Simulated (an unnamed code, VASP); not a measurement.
## Hf3Ti: VASP beside the unnamed code

Wanted: the spread between two codes on one cell, functional and k mesh. The cell is invented: other elements were put on sites of a known structure type. It may not be a known or stable phase. The cell is taken from a series of VASP runs on this material, whose earlier steps may have relaxed, scaled or displaced it; both programs get it as it stands.

Main program and level: unnamed code; plane waves, with VASP 6.6.1 beside it; band structure at PBEsol, band structure at PBEsol, spin-orbit coupling and electric field gradients at PBEsol.

## (1) The starting structure

The structure is hexagonal, space group P-6m2 (No. 187). Conventional cell: a = 3.101 Å, b = 3.101 Å, c = 9.802 Å, α = 90.00°, β = 90.00°, γ = 120.00°. Nearest to Hf lie 12 Hf at 3.10 to 3.11 Å. Hf has 3 Ti at 2.96 Å and 9 Hf at 3.10 to 3.11 Å nearest. Nearest to Ti lie 6 Hf at 2.96 Å and 6 Ti at 3.10 Å. Farther neighbours are not listed.

As a file:

```cif
data_structure
_symmetry_space_group_name_H-M 'P-6m2'
_symmetry_Int_Tables_number 187
_cell_length_a 3.1008
_cell_length_b 3.1008
_cell_length_c 9.8015
_cell_angle_alpha 90.000
_cell_angle_beta 90.000
_cell_angle_gamma 120.000
_cell_volume 81.61
loop_
_atom_site_label
_atom_site_type_symbol
_atom_site_symmetry_multiplicity
_atom_site_Wyckoff_symbol
_atom_site_fract_x
_atom_site_fract_y
_atom_site_fract_z
_atom_site_occupancy
Hf1 Hf 1 b 0.00000 0.00000 0.50000 1
Hf2 Hf 2 i 0.66667 0.33333 0.75960 1
Ti1 Ti 1 a 0.00000 0.00000 0.00000 1
```

## (2) VASP: band structure, PBEsol

With cell and atoms fixed, the geometry can't cause a difference; cores, projectors, grids and the points listed under the comparison can.

Lines of VASP's logs that name or quote its potential files are left out.

INCAR reads:

```
SYSTEM = Hf3Ti
PREC = Accurate
ENCUT = 400
EDIFF = 1E-06
NELM = 100
ISMEAR = 1
SIGMA = 0.2
LREAL = .FALSE.
ALGO = Normal
GGA = PS
NBANDS = 35
LORBIT = 11
LWAVE = .FALSE.
LCHARG = .FALSE.
KPAR = 2
```

POSCAR reads:

```
Hf3Ti
1.0
    3.1007638671      0.0000000000      0.0000000000
   -1.5503819285      2.6853402810      0.0000000000
    0.0000000000      0.0000000000      9.8015148450
Hf Ti
3 1
Direct
    0.3333333300      0.6666666700      0.5000000000
    0.0000000000      0.0000000000      0.7596028180
    0.0000000000      0.0000000000      0.2403971820
    0.3333333300      0.6666666700      0.0000000000
```

KPOINTS reads:

```
Automatic mesh
0
Gamma
7 7 2
0 0 0
```

KPOINTS_OPT reads:

```
Line mode
16
Line-mode
Reciprocal
  0.00000000   0.00000000   0.00000000 GAMMA
  0.50000000   0.00000000   0.00000000 M

  0.50000000   0.00000000   0.00000000 M
  0.33333333   0.33333333   0.00000000 K

  0.33333333   0.33333333   0.00000000 K
  0.00000000   0.00000000   0.00000000 GAMMA

  0.00000000   0.00000000   0.00000000 GAMMA
  0.00000000   0.00000000   0.50000000 A

  0.00000000   0.00000000   0.50000000 A
  0.50000000   0.00000000   0.50000000 L

  0.50000000   0.00000000   0.50000000 L
  0.33333333   0.33333333   0.50000000 H

  0.33333333   0.33333333   0.50000000 H
  0.00000000   0.00000000   0.50000000 A

  0.50000000   0.00000000   0.50000000 L
  0.50000000   0.00000000   0.00000000 M

  0.33333333   0.33333333   0.00000000 K
  0.33333333   0.33333333   0.50000000 H
```

Potentials, in the order of the species: Hf_pv and Ti_sv (PBE family, release 64).

Launch:

```console
mpirun -np 2 vasp_std
```

Numbers of over 12 decimals in the logs are rounded to 6 here.

The program printed:

```text
[banner, memory and clock lines left out]
running    2 mpi-ranks, on    1 nodes
 distrk:  each k-point on    1 cores,    2 groups
 distr:  one band on    1 cores,    1 groups

 POSCAR found type information on POSCAR HfTi
 POSCAR found :  2 types and       4 ions
|                                                                             |
|               ----> ADVICE to this user running VASP <----                  |
|                                                                             |
|     You enforced a specific xc type in the INCAR file but a different       |
|     [... a line on the potential file left out ...]
|     I HOPE YOU KNOW WHAT YOU ARE DOING!                                     |
|                                                                             |

 LDA part: xc-table for (Slater+PW92), standard interpolation
 POSCAR, INCAR and KPOINTS ok, starting setup
 FFT: planning ... GRIDC
 FFT: planning ... GRID_SOFT
 FFT: planning ... GRID
 WAVECAR not read
 entering main loop
       N       E                     dE             d eps       ncg     rms          rms(c)
DAV:   1     0.267011288738E+03    0.26701E+03   -0.18874E+04  1120   0.105E+03
DAV:   2    -0.176211482994E+02   -0.28463E+03   -0.27215E+03  1214   0.319E+02
DAV:   3    -0.408621376794E+02   -0.23241E+02   -0.22353E+02  1796   0.718E+01
DAV:   4    -0.424828607414E+02   -0.16207E+01   -0.16100E+01  1498   0.143E+01
DAV:   5    -0.425390487587E+02   -0.56188E-01   -0.56165E-01  1538   0.226E+00    0.903E+01
DAV:   6    -0.437138643580E+02   -0.11748E+01   -0.17859E+01  1543   0.291E+01    0.271E+01
DAV:   7    -0.654982224103E+02   -0.21784E+02   -0.32634E+02  1651   0.702E+01    0.657E+01
DAV:   8    -0.550013201034E+02    0.10497E+02   -0.43837E+01  1258   0.149E+01    0.480E+01
DAV:   9    -0.473619486904E+02    0.76394E+01   -0.68377E+00  1692   0.102E+01    0.318E+01
DAV:  10    -0.421167175949E+02    0.52452E+01   -0.59516E+00  1769   0.941E+00    0.169E+01
DAV:  11    -0.406531994197E+02    0.14635E+01   -0.10642E+00  1796   0.967E+00    0.133E+01
DAV:  12    -0.403257076901E+02    0.32749E+00   -0.18842E-01  1545   0.294E+00    0.108E+01
DAV:  13    -0.401384483427E+02    0.18726E+00   -0.53923E-02  1722   0.143E+00    0.927E+00
DAV:  14    -0.396959922583E+02    0.44246E+00   -0.10213E+00  1502   0.670E+00    0.167E+00
[...]
DAV:  21    -0.396979247867E+02    0.14534E-03   -0.16523E-04  1490   0.581E-02    0.340E-01
DAV:  22    -0.396978281168E+02    0.96670E-04   -0.43908E-04  1447   0.796E-02    0.212E-01
DAV:  23    -0.396978155073E+02    0.12609E-04   -0.45041E-05  1514   0.421E-02    0.147E-01
DAV:  24    -0.396978500224E+02   -0.34515E-04   -0.10303E-04  1452   0.546E-02    0.170E-01
DAV:  25    -0.396978623937E+02   -0.12371E-04   -0.11398E-05  1712   0.168E-02    0.156E-01
DAV:  26    -0.396978123855E+02    0.50008E-04   -0.21419E-04  1397   0.750E-02    0.194E-02
DAV:  27    -0.396978122604E+02    0.12513E-06   -0.13134E-05  1291   0.213E-02    0.973E-03
DAV:  28    -0.396978123997E+02   -0.13932E-06   -0.29603E-07   649   0.296E-03
   1 F= -.39697812E+02 E0= -.39698711E+02  d E =0.269628E-02
 Start KPOINTS_OPT (optional k-point list driver)
k-point batch [1-16\144]
       N       E                     dE             ncg
DAV:   1    -0.547250620454E+04   -0.16427E+05     1128
DAV:   2    -0.100321795390E+05   -0.45597E+04     1256
DAV:   3    -0.104226732061E+05   -0.39049E+03     1806
DAV:   4    -0.104442889339E+05   -0.21616E+02     1405
DAV:   5    -0.104450457729E+05   -0.75684E+00     1583
DAV:   6    -0.104450614300E+05   -0.15657E-01     1519
DAV:   7    -0.104450619714E+05   -0.54139E-03     1631
DAV:   8    -0.104450619823E+05   -0.10980E-04     1257
DAV:   9    -0.104450619829E+05   -0.58473E-06      962
[...]
k-point batch [129-144\144]
       N       E                     dE             ncg
DAV:   1    -0.538447674690E+04   -0.30553E+05     1128
DAV:   2    -0.993237479779E+04   -0.45479E+04     1239
DAV:   3    -0.102976810157E+05   -0.36531E+03     1673
DAV:   4    -0.103227311145E+05   -0.25050E+02     1544
DAV:   5    -0.103238334809E+05   -0.11024E+01     1552
DAV:   6    -0.103238574171E+05   -0.23936E-01     1624
DAV:   7    -0.103238581732E+05   -0.75611E-03     1568
DAV:   8    -0.103238582049E+05   -0.31685E-04     1421
DAV:   9    -0.103238582051E+05   -0.16364E-06     1032
```

Hardware: 2 MPI ranks of Intel Xeon 6975P-C (Granite Rapids), shared host.

From OUTCAR (step 2):

```text
ion  position               nearest neighbor table
   1  0.333  0.667  0.500-   2 3.11   3 3.11   2 3.11   3 3.11   2 3.11   3 3.11
   2  0.000  0.000  0.760-   4 2.96   4 2.96   4 2.96   1 3.11   1 3.11   1 3.11
   3  0.000  0.000  0.240-   4 2.96   4 2.96   4 2.96   1 3.11   1 3.11   1 3.11
   4  0.333  0.667  0.000-   2 2.96   3 2.96   2 2.96   3 2.96   2 2.96   3 2.96

  LATTYP: Found a hexagonal cell.
 ALAT       =     3.1007638671
 C/A-ratio  =     3.1610000842

 Subroutine GETGRP returns: Found 12 space group operations
 (whereof 12 operations were pure point group operations)

The static configuration has the point symmetry D_3h.

 Found     16 irreducible k-points:

   k-points           NKPTS =     16   k-points in BZ     NKDIM =     16   number of bands    NBANDS=     35

   dimension x,y,z NGX =    20 NGY =   20 NGZ =   64
   dimension x,y,z NGXF=    40 NGYF=   40 NGZF=  128

   ENCUT  =  400.0 eV  29.40 Ry    5.42 a.u.   5.06  5.06 15.98*2*pi/ulx,y,z

   NELECT =      42.0000    total number of electrons

 k-points in reciprocal lattice and weights: Automatic mesh
   0.00000000  0.00000000  0.00000000       0.010
   0.14285714 -0.00000000  0.00000000       0.061
   0.28571429 -0.00000000  0.00000000       0.061
   0.42857143 -0.00000000  0.00000000       0.061
   0.14285714  0.14285714  0.00000000       0.061
   0.28571429  0.14285714  0.00000000       0.122
   0.42857143  0.14285714  0.00000000       0.061
   0.28571429  0.28571429  0.00000000       0.061
   0.00000000  0.00000000  0.50000000       0.010
[...]
0.42857143  0.14285714  0.50000000       0.061
   0.28571429  0.28571429  0.50000000       0.061

 average (electrostatic) potential at core
       1 -36.0016       2 -35.9710       3 -35.9710       4 -74.9990

 E-fermi :   5.7950

 k-point     1 :       0.0000    0.0000    0.0000
  band No.  band energies     occupation
    ...
     15       0.1639      2.00000
     16       0.7688      2.00000
     17       2.3493      2.00000
     18       5.7628      1.26893
     19       5.8407      0.62420
     20       6.3383     -0.00083
     21       6.3383     -0.00083
     22       6.5695     -0.00000
     23       6.5695     -0.00000
     24       6.6823     -0.00000
    ...

 k-point     2 :       0.1429   -0.0000    0.0000
  band No.  band energies     occupation
    ...
     17       2.8391      2.00000
     18       5.3868      2.01397
     19       5.3911      2.01502
     20       5.7587      1.30154
     21       5.8362      0.65967
     22       6.3806     -0.00028
     23       6.5819     -0.00000
     24       6.6491     -0.00000
     25       6.7667     -0.00000
     26       7.0252     -0.00000
    ...

 k-point     3 :       0.2857   -0.0000    0.0000
  band No.  band energies     occupation
    ...
     17       3.5474      2.00000
     18       4.3845      2.00000
     19       4.9167      2.00000
     20       4.9457      2.00000
     21       5.1396      2.00004
     22       6.1561     -0.02844
     23       6.3236     -0.00120
     24       6.4823     -0.00001
     25       6.6042     -0.00000
     26       6.9347     -0.00000
    ...

  Total       -0.0343251     -0.0343251     -0.0112786     -0.0000000     -0.0000000      0.0000000
  in kB       -0.6738477     -0.6738477     -0.2214145     -0.0000000     -0.0000000      0.0000000
  external PRESSURE =      -0.5230366 kB  Pullay stress =       0.0000000 kB

  energy-cutoff  :      400.00
  volume of cell :       81.61
      direct lattice vectors                 reciprocal lattice vectors
     3.100763867  0.000000000  0.000000000     0.322501178  0.186196141  0.000000000
    -1.550381929  2.685340281  0.000000000     0.000000000  0.372392284  0.000000000
     0.000000000  0.000000000  9.801514845     0.000000000  0.000000000  0.102025046

 POSITION                                       TOTAL-FORCE (eV/Angst)
 -----------------------------------------------------------------------------------
     -0.00000      1.79023      4.90076        -0.000000      0.000000      0.000000
      0.00000      0.00000      7.44526         0.000000     -0.000000      0.001783
      0.00000      0.00000      2.35626         0.000000     -0.000000     -0.001783
     -0.00000      1.79023      0.00000        -0.000000      0.000000      0.000000
 -----------------------------------------------------------------------------------
    total drift:                                0.000034     -0.000020     -0.000000

  FREE ENERGIE OF THE ION-ELECTRON SYSTEM (eV)
  ---------------------------------------------------
  free  energy   TOTEN  =       -39.6978123997 eV

  energy  without entropy=      -39.7005086822  energy(sigma->0) =      -39.69871116

 total charge
# of ion       s       p       d       tot
------------------------------------------
    1        0.407   6.406   1.628   8.441
    2        0.411   6.416   1.624   8.450
    3        0.411   6.416   1.624   8.450
    4        2.234   6.112   1.862  10.208
--------------------------------------------------
tot          3.463  25.350   6.738  35.550

[... 3 further parts left out ...]
```

The k-mesh is coarse for a metal. Spin-orbit coupling is off here; with elements this heavy it splits and shifts levels by tenths of an eV or more. Harder data sets than Hf_pv exist (the GW ones), and pressures, volumes and forces can shift noticeably with them. The PAW data sets were made with PBE, which is usual practice but a small mismatch for other functionals.

(Part 1 of 3 ends here.)

[Lines on the potential files, build, host, timing and source positions are cut from VASP's logs without a mark.]

[Logs are printed without paths, hosts, clocks, repeated set-up lines and the standing remarks that a program may print on its own settings, such as how far it seeks lower states.]

[Hosts, paths, dates, database ids (printed as entryN), source tags and the programs' standing remarks are cut or masked in the printed files.]
